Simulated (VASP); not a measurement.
# Ta2O5 (C2) in VASP: a series of runs, part 2 of 3

VASP 6.6.1. Earlier steps stand in the parts before.

## Step 3: Single point, r2SCAN (strain +0.015 along x and y, +0.015 along z)

Input file POSCAR:

```
Ta2O5
1.0
    3.0592724786     -2.6031194617      0.0081755860
    3.0592724786      2.6031194617      0.0081755860
   -2.7817228297      0.0000000000      5.1510434065
Ta O
2 5
Direct
    0.2283136835      0.1530344410      0.2937755656
    0.8469655590      0.7716863165      0.7062244344
    0.6330858335      0.2167974832      0.6478207565
    0.2364297572      0.1138242488      0.9596519125
    0.2768258988      0.7231741012      0.5000000000
    0.8861757512      0.7635702428      0.0403480875
    0.7832025168      0.3669141665      0.3521792435
```

Input file INCAR.step1:

```
PREC = Accurate
ENCUT = 520
ISMEAR = 0
SIGMA = 0.05
LREAL = F
LASPH = T
NELM = 80
NBANDS = 35
GGA = PE
ALGO = Normal
EDIFF = 1E-4
LWAVE = T
LCHARG = F
```

Input file INCAR.step2:

```
PREC = Accurate
ENCUT = 520
EDIFF = 1E-7
ISMEAR = 0
SIGMA = 0.05
LREAL = F
LASPH = T
NELM = 80
ALGO = Normal
ISIF = 2
LWAVE = F
LCHARG = T
METAGGA = R2SCAN
LMIXTAU = T
LELF = T
LVHAR = T
NBANDS = 35
ISTART = 1
```

Input file KPOINTS:

```
Automatic mesh
0
Gamma
  6 6 6
```

Potentials or basis: VASP PAW PBE potentials, release 64 (Ta_pv, O).

Launch:

```
cat potpaw_PBE.64/Ta_pv/POTCAR potpaw_PBE.64/O/POTCAR > POTCAR
cp INCAR.step1 INCAR
mpirun -np 1 vasp_std > vasp.out
cp INCAR.step2 INCAR
mpirun -np 1 vasp_std > vasp.out
```

It took 18 min on 1 thread of Intel Xeon 8259CL, shared host; peak memory 0.31 GiB.

It converged, with:

* Free energy: -145.6273 eV
* Pressure: -9.5 GPa
* Largest force: 0.671 eV/Å
* Band gap on the k mesh: 2.77 eV (least direct gap 3.21 eV)

Forces in eV/Å, atoms in the order of the input:
```
Ta  -0.077  0.379 -0.221
Ta   0.077  0.379  0.221
O   -0.211 -0.292 -0.313
O   -0.623  0.051  0.246
O    0.000 -0.276  0.000
O    0.623  0.051 -0.246
O    0.211 -0.292  0.313
```

Stress tensor (GPa, compression positive):
```
 -9.00   0.00  -1.03
  0.00  -7.86   0.00
 -1.03   0.00 -11.61
```

Levels at points of the mesh, in eV from the valence-band top:
```tsv
k point	band 24	band 25	band 26	band 27	band 28	band 29
(0.00, 0.00, 0.00)	-1.40	-0.99	0.00	3.79	4.04	4.42
(0.50, 0.00, 0.00)	-0.91	-0.68	-0.56	2.77	4.02	4.38
(0.50, 0.50, 0.00)	-0.97	-0.27	-0.20	3.21	3.28	4.15
(0.00, 0.00, 0.50)	-1.03	-0.85	-0.69	4.24	4.33	4.36
(0.50, 0.00, 0.50)	-1.20	-1.00	-0.49	3.55	3.99	4.42
(0.50, 0.50, 0.50)	-0.92	-0.51	-0.08	3.19	3.58	3.80
```

Caveat: the cell differs from its parent crystal (strain +0.015 along x and y, +0.015 along z); the cell stands under tension; the PAW data sets were made with another functional, which shifts forces and pressure a little; spin-orbit coupling is left out, which moves the levels of the heavy elements. A k mesh can miss the band edges.

## Step 4: Single point, r2SCAN (strain +0.030 along x and y, +0.000 along z)

Edit POSCAR of step 3 so:

```diff
@@ -2,5 +2,5 @@
 1.0
-    3.0592724786     -2.6031194617      0.0081755860
-    3.0592724786      2.6031194617      0.0081755860
-   -2.7817228297      0.0000000000      5.1510434065
+    3.1044834020     -2.6415892075      0.0080547645
+    3.1044834020      2.6415892075      0.0080547645
+   -2.8228320341      0.0000000000      5.0749196123
 Ta O
```

Input file INCAR.step1:

```
SYSTEM = Ta2O5
PREC = Accurate
ENCUT = 520
ISMEAR = 0
SIGMA = 0.05
LREAL = .False.
LASPH = .True.
NELM = 80
NBANDS = 35
GGA = PE
ALGO = Normal
EDIFF = 1E-4
LWAVE = .True.
LCHARG = .False.
```

Input file INCAR.step2:

```
SYSTEM = Ta2O5
PREC = Accurate
ENCUT = 520
EDIFF = 1E-7
ISMEAR = 0
SIGMA = 0.05
LREAL = .False.
LASPH = .True.
NELM = 80
ALGO = Normal
ISIF = 2
LWAVE = .False.
LCHARG = .False.
METAGGA = R2SCAN
LMIXTAU = .True.
NBANDS = 35
ISTART = 1
```

Input file KPOINTS:

```
Automatic mesh
0
Gamma
  6 6 6
  0 0 0
```

Launch:

```
cat potpaw_PBE.64/Ta_pv/POTCAR potpaw_PBE.64/O/POTCAR > POTCAR
cp INCAR.step1 INCAR
mpirun -np 1 vasp_std > vasp.out
cp INCAR.step2 INCAR
mpirun -np 1 vasp_std > vasp.out
```

Run time: 17 min. Hardware: 1 thread of Intel Xeon 8259CL, shared host; peak memory 0.31 GiB.

Results (log left out):

| Item | Value |
| --- | --- |
| Free energy | -145.5479 eV |
| Pressure | -10.8 GPa |
| Largest force | 1.012 eV/Å |
| Band gap on the k mesh | 2.74 eV (least direct gap 3.14 eV) |

Forces in eV/Å, atoms in the order of the input:
```
Ta  -0.180  0.849  0.521
Ta   0.180  0.849 -0.521
O   -0.541 -0.625 -0.347
O   -0.821  0.080  0.163
O    0.000 -0.609  0.000
O    0.821  0.080 -0.163
O    0.541 -0.625  0.347
```

Stress tensor (GPa, compression positive):
```
-12.43   0.00  -1.58
  0.00 -11.95   0.00
 -1.58   0.00  -8.08
```

Levels at points of the mesh, in eV from the valence-band top:
| k point | band 23 | band 24 | band 25 | band 26 | band 27 | band 28 | band 29 | band 30 |
| --- | --- | --- | --- | --- | --- | --- | --- | --- |
| (0.00, 0.00, 0.00) | -1.68 | -1.52 | -1.05 | 0.00 | 3.72 | 3.92 | 4.36 | 4.56 |
| (0.50, 0.00, 0.00) | -1.66 | -0.90 | -0.72 | -0.64 | 2.74 | 3.92 | 4.30 | 4.83 |
| (0.50, 0.50, 0.00) | -1.37 | -1.15 | -0.52 | -0.21 | 3.18 | 3.22 | 4.02 | 4.97 |
| (0.00, 0.00, 0.50) | -1.78 | -1.17 | -0.88 | -0.81 | 4.17 | 4.17 | 4.36 | 4.72 |
| (0.50, 0.00, 0.50) | -1.60 | -1.32 | -1.01 | -0.58 | 3.49 | 3.94 | 4.29 | 4.86 |
| (0.50, 0.50, 0.50) | -1.75 | -1.19 | -0.42 | -0.34 | 3.18 | 3.47 | 3.73 | 4.49 |

Caveat: the cell differs from its parent crystal (strain +0.030 along x and y, +0.000 along z); the cell stands under tension; the PAW data sets were made with another functional, which shifts forces and pressure a little; spin-orbit coupling is left out, which moves the levels of the heavy elements. A k mesh can miss the band edges.

## Step 5: Single point, r2SCAN (strain -0.030 along x and y, +0.030 along z)

Edit POSCAR of step 4 so:

```diff
@@ -2,5 +2,5 @@
 1.0
-    3.1044834020     -2.6415892075      0.0080547645
-    3.1044834020      2.6415892075      0.0080547645
-   -2.8228320341      0.0000000000      5.0749196123
+    2.9236397086     -2.4877102245      0.0082964074
+    2.9236397086      2.4877102245      0.0082964074
+   -2.6583952165      0.0000000000      5.2271672007
 Ta O
```

Input file INCAR.step1:

```
PREC     = Accurate       # precision mode
ENCUT    = 520            # plane-wave cutoff, eV
ISMEAR   = 0              # smearing method
SIGMA    = 0.05           # smearing width, eV
LREAL    = F              # projectors in reciprocal space
LASPH    = T              # aspherical terms in the spheres
NELM     = 60             # most SCF steps
NBANDS   = 35             # bands
GGA      = PE             # functional
ALGO     = Normal         # electronic algorithm
EDIFF    = 1E-4           # SCF threshold, eV
LWAVE    = T              # write WAVECAR
LCHARG   = F              # write CHGCAR
```

Input file INCAR.step2:

```
PREC     = Accurate       # precision mode
ENCUT    = 520            # plane-wave cutoff, eV
EDIFF    = 1E-6           # SCF threshold, eV
ISMEAR   = 0              # smearing method
SIGMA    = 0.05           # smearing width, eV
LREAL    = F              # projectors in reciprocal space
LASPH    = T              # aspherical terms in the spheres
NELM     = 60             # most SCF steps
ALGO     = Normal         # electronic algorithm
ISIF     = 2              # what is computed and relaxed
LWAVE    = F              # write WAVECAR
LCHARG   = T              # write CHGCAR
METAGGA  = R2SCAN         # meta-GGA
LMIXTAU  = T            
LELF     = T              # ELF
LVHAR    = T            
NBANDS   = 35             # bands
ISTART   = 1
```

Input file KPOINTS:

```
regular mesh
0
Gamma
  6 6 6
```

Potentials or basis: VASP PAW PBE potentials, release 64 (Ta_pv, O).

Launch:

```
cat potpaw_PBE.64/Ta_pv/POTCAR potpaw_PBE.64/O/POTCAR > POTCAR
cp INCAR.step1 INCAR
mpirun -np 1 vasp_std > vasp.out
cp INCAR.step2 INCAR
mpirun -np 1 vasp_std > vasp.out
```

OUTCAR:

```text
PREC = Accurate
   ENCUT = 520
   EDIFF = 1E-6
   ISMEAR = 0
   LREAL = F
   LASPH = T
   NELM = 60
   ISIF = 2
   METAGGA = R2SCAN
   ISTART = 1

 ion  position               nearest neighbor table
   1  0.228  0.153  0.294-   7 1.86   4 1.92   6 1.98   3 2.08   5 2.11   7 2.28   5 2.31   2 3.15
                             2 3.32   2 3.32   2 3.32
   2  0.847  0.772  0.706-   3 1.86   6 1.92   4 1.98   7 2.08   5 2.11   3 2.28   5 2.31   1 3.15
                             1 3.32   1 3.32   1 3.32
   3  0.633  0.217  0.648-   2 1.86   1 2.08   2 2.28
   4  0.236  0.114  0.960-   1 1.92   2 1.98
   5  0.277  0.723  0.500-   2 2.11   1 2.11   2 2.31   1 2.31
   6  0.886  0.764  0.040-   2 1.92   1 1.98
   7  0.783  0.367  0.352-   1 1.86   2 2.08   1 2.28

  LATTYP: Found a base centered monoclinic cell.
 ALAT       =     5.8473029599
 B/A-ratio  =     0.8508915107
 C/A-ratio  =     1.0029115937
 COS(beta)  =    -0.4507850654

  Lattice vectors:

 A1 = (   2.9236397086,  -2.4877102245,   0.0082964074)
 A2 = (   2.9236397086,   2.4877102245,   0.0082964074)
 A3 = (  -2.6583952165,   0.0000000000,   5.2271672007)

Analysis of symmetry for initial positions (statically):
=====================================================================
 Subroutine PRICEL returns:
 Original cell was already a primitive cell.

 Routine SETGRP: Setting up the symmetry group for a
 base centered monoclinic supercell.

 Subroutine GETGRP returns: Found  2 space group operations
 (whereof  2 operations were pure point group operations)
 out of a pool of  4 trial point group operations.

The static configuration has the point symmetry C_2 .

Analysis of symmetry for dynamics (positions and initial velocities):
=====================================================================
 Subroutine PRICEL returns:
 Original cell was already a primitive cell.

 Routine SETGRP: Setting up the symmetry group for a
 base centered monoclinic supercell.
[... 132 lines left out ...]
   IALGO  =     38    algorithm
   IMIX   =      4    mixing-type and parameters
     AMIX     =   0.40;   BMIX     =  1.00
     AMIX_MAG =   1.60;   BMIX_MAG =  1.00
  volume/ion in A,a.u.               =      10.88        73.41
  Fermi-wavevector in a.u.,A,eV,Ry     =   1.441652  2.724328 28.277819  2.078361
  Thomas-Fermi vector in A             =   2.560260
   LORBIT       =      0    0 simple, 1 ext, 2 COOP (PROOUT), +10 PAW based schemes
   METAGGA = R2SCAN    functional components
   LHFCALC =     F    Hartree Fock is set to
   AEXX    =    0.0000 exact exchange contribution
   IVDW    =     0    specifies the selected vdW correction
   LEPSILON=     F    determine dielectric tensor
   LRPA    =     F    only Hartree local field effects (RPA)
 non-spin polarized calculation
 Gauss-broadening in eV      SIGMA  =   0.05
  energy-cutoff  :      520.00
  volume of cell :       76.15
 maximum number of plane-waves:      2072
 NGX is ok and might be reduce to    30
   NGX = 15   NGY = 15   NGZ = 21

 number of electron      52.0000003 magnetization

 Free energy of the ion-electron system (eV)
  ---------------------------------------------------
  ext. energy  EPLUGINS =         0.00000000
  ---------------------------------------------------
  free energy    TOTEN  =      -145.48639044 eV

  energy without entropy =     -145.48639044  energy(sigma->0) =     -145.48639044

 E-fermi :   3.8528     XC(G=0): -12.3108

 val. band max:        3.5045274936   @ k =   0.5000   0.5000   0.5000
 cond. band min:       5.9433676157   @ k =   0.5000  -0.0000  -0.0000
 fundamental gap:      2.4388401220
 Fermi energy:         3.8528096252

 k-point     1 :       0.0000    0.0000    0.0000
  band No.  band energies     occupation
      1     -32.9237      2.00000
      2     -32.8742      2.00000
      3     -32.7001      2.00000
      4     -32.6019      2.00000
      5     -32.5743      2.00000
      6     -32.3836      2.00000
[... 901 lines left out ...]
     34      10.6652      0.00000
     35      11.1822      0.00000

 [... further k-points ...]
[... 5 lines left out ...]
  --------------------------------------------------------------------------------------
  -------------------------------------------------------------------------------------
  Total        6.0214352      6.7102784     -1.9090005      0.0000000      0.0000000      0.7102833
  in kB      126.6963958    141.1902739    -40.1670817      0.0000000      0.0000000     14.9449978
  external PRESSURE =      75.9065293 kB  Pullay stress =       0.0000000 kB

 VOLUME and BASIS-vectors are now :
 -----------------------------------------------------------------------------
  energy-cutoff  :      520.00
  volume of cell :       76.15
      direct lattice vectors                 reciprocal lattice vectors
     2.923639709 -2.487710224  0.008296407     0.170773249 -0.200988039  0.086850635
     2.923639709  2.487710224  0.008296407     0.170773249  0.200988039  0.086850635
    -2.658395217  0.000000000  5.227167201    -0.000542093  0.000000000  0.191032516

 POSITION                                       TOTAL-FORCE (eV/Angst)
 -----------------------------------------------------------------------------------
      0.33395     -0.18727      1.53878         0.329055     -1.427582     -1.497111
      2.85493     -0.18727      3.70498        -0.329055     -1.427582      1.497111
      0.76259     -1.03560      3.39332         0.835174      1.127280     -0.009519
     -1.52712     -0.30501      5.01917         0.644671     -0.096708     -0.003521
      1.59444      1.11038      2.62188         0.000000      0.794019     -0.000000
      4.71600     -0.30501      0.22459        -0.644671     -0.096708      0.003521
      2.42630     -1.03560      1.85044        -0.835174      1.127280      0.009519
 -----------------------------------------------------------------------------------
    total drift:                               -0.000000     -0.000179      0.000000

  FREE ENERGIE OF THE ION-ELECTRON SYSTEM (eV)
  ---------------------------------------------------
  free  energy   TOTEN  =      -145.4863904400 eV

  energy  without entropy=     -145.4863904400  energy(sigma->0) =     -145.48639044
```

OSZICAR.step1:

```text
N       E                     dE             d eps       ncg     rms          rms(c)
DAV:   1     0.470374197246E+03    0.47037E+03   -0.29714E+04  4760   0.153E+03
DAV:   2    -0.470490568544E+02   -0.51742E+03   -0.49889E+03  5762   0.432E+02
DAV:   3    -0.801533251212E+02   -0.33104E+02   -0.32918E+02  5336   0.111E+02
DAV:   4    -0.805860300973E+02   -0.43270E+00   -0.43165E+00  6117   0.136E+01
DAV:   5    -0.805914157536E+02   -0.53857E-02   -0.53837E-02  5619   0.146E+00    0.483E+01
DAV:   6    -0.656140705630E+02    0.14977E+02   -0.67491E+01  5248   0.524E+01    0.169E+01
DAV:   7    -0.652622234988E+02    0.35185E+00   -0.43800E+00  5357   0.129E+01    0.128E+01
DAV:   8    -0.651650881616E+02    0.97135E-01   -0.68491E-01  5605   0.671E+00    0.386E+00
DAV:   9    -0.651313398179E+02    0.33748E-01   -0.70416E-02  5540   0.218E+00    0.591E-01
DAV:  10    -0.651302435639E+02    0.10963E-02   -0.85984E-03  5865   0.611E-01    0.161E-01
DAV:  11    -0.651304687712E+02   -0.22521E-03   -0.85230E-04  5577   0.192E-01    0.431E-02
DAV:  12    -0.651305104532E+02   -0.41682E-04   -0.61633E-05  3070   0.641E-02
   1 F= -.65130510E+02 E0= -.65130510E+02  d E =-.105800E-10
```

Run time: 7.9 min. Hardware: 1 thread of Intel Xeon Platinum 8488C (Sapphire Rapids), shared host; peak memory 0.3 GiB.

What came out:

```yaml
Free_energy: -145.4864 eV
Pressure: 7.6 GPa
Largest_force: 2.095 eV/Å
Band_gap_on_the_k_mesh: 2.44 eV (least direct gap 2.89 eV)
```

Forces in eV/Å, atoms in the order of the input:
```
Ta   0.329 -1.428 -1.497
Ta  -0.329 -1.428  1.497
O    0.835  1.127 -0.010
O    0.645 -0.097 -0.004
O    0.000  0.794  0.000
O   -0.645 -0.097  0.004
O   -0.835  1.127  0.010
```

Caveat: the cell differs from its parent crystal (strain -0.030 along x and y, +0.030 along z); the stress differs along the axes, from -4 to 14 GPa; the PAW data sets were made with another functional, which shifts forces and pressure a little; spin-orbit coupling is left out, which moves the levels of the heavy elements.

(Continued in part 3 of 3.)
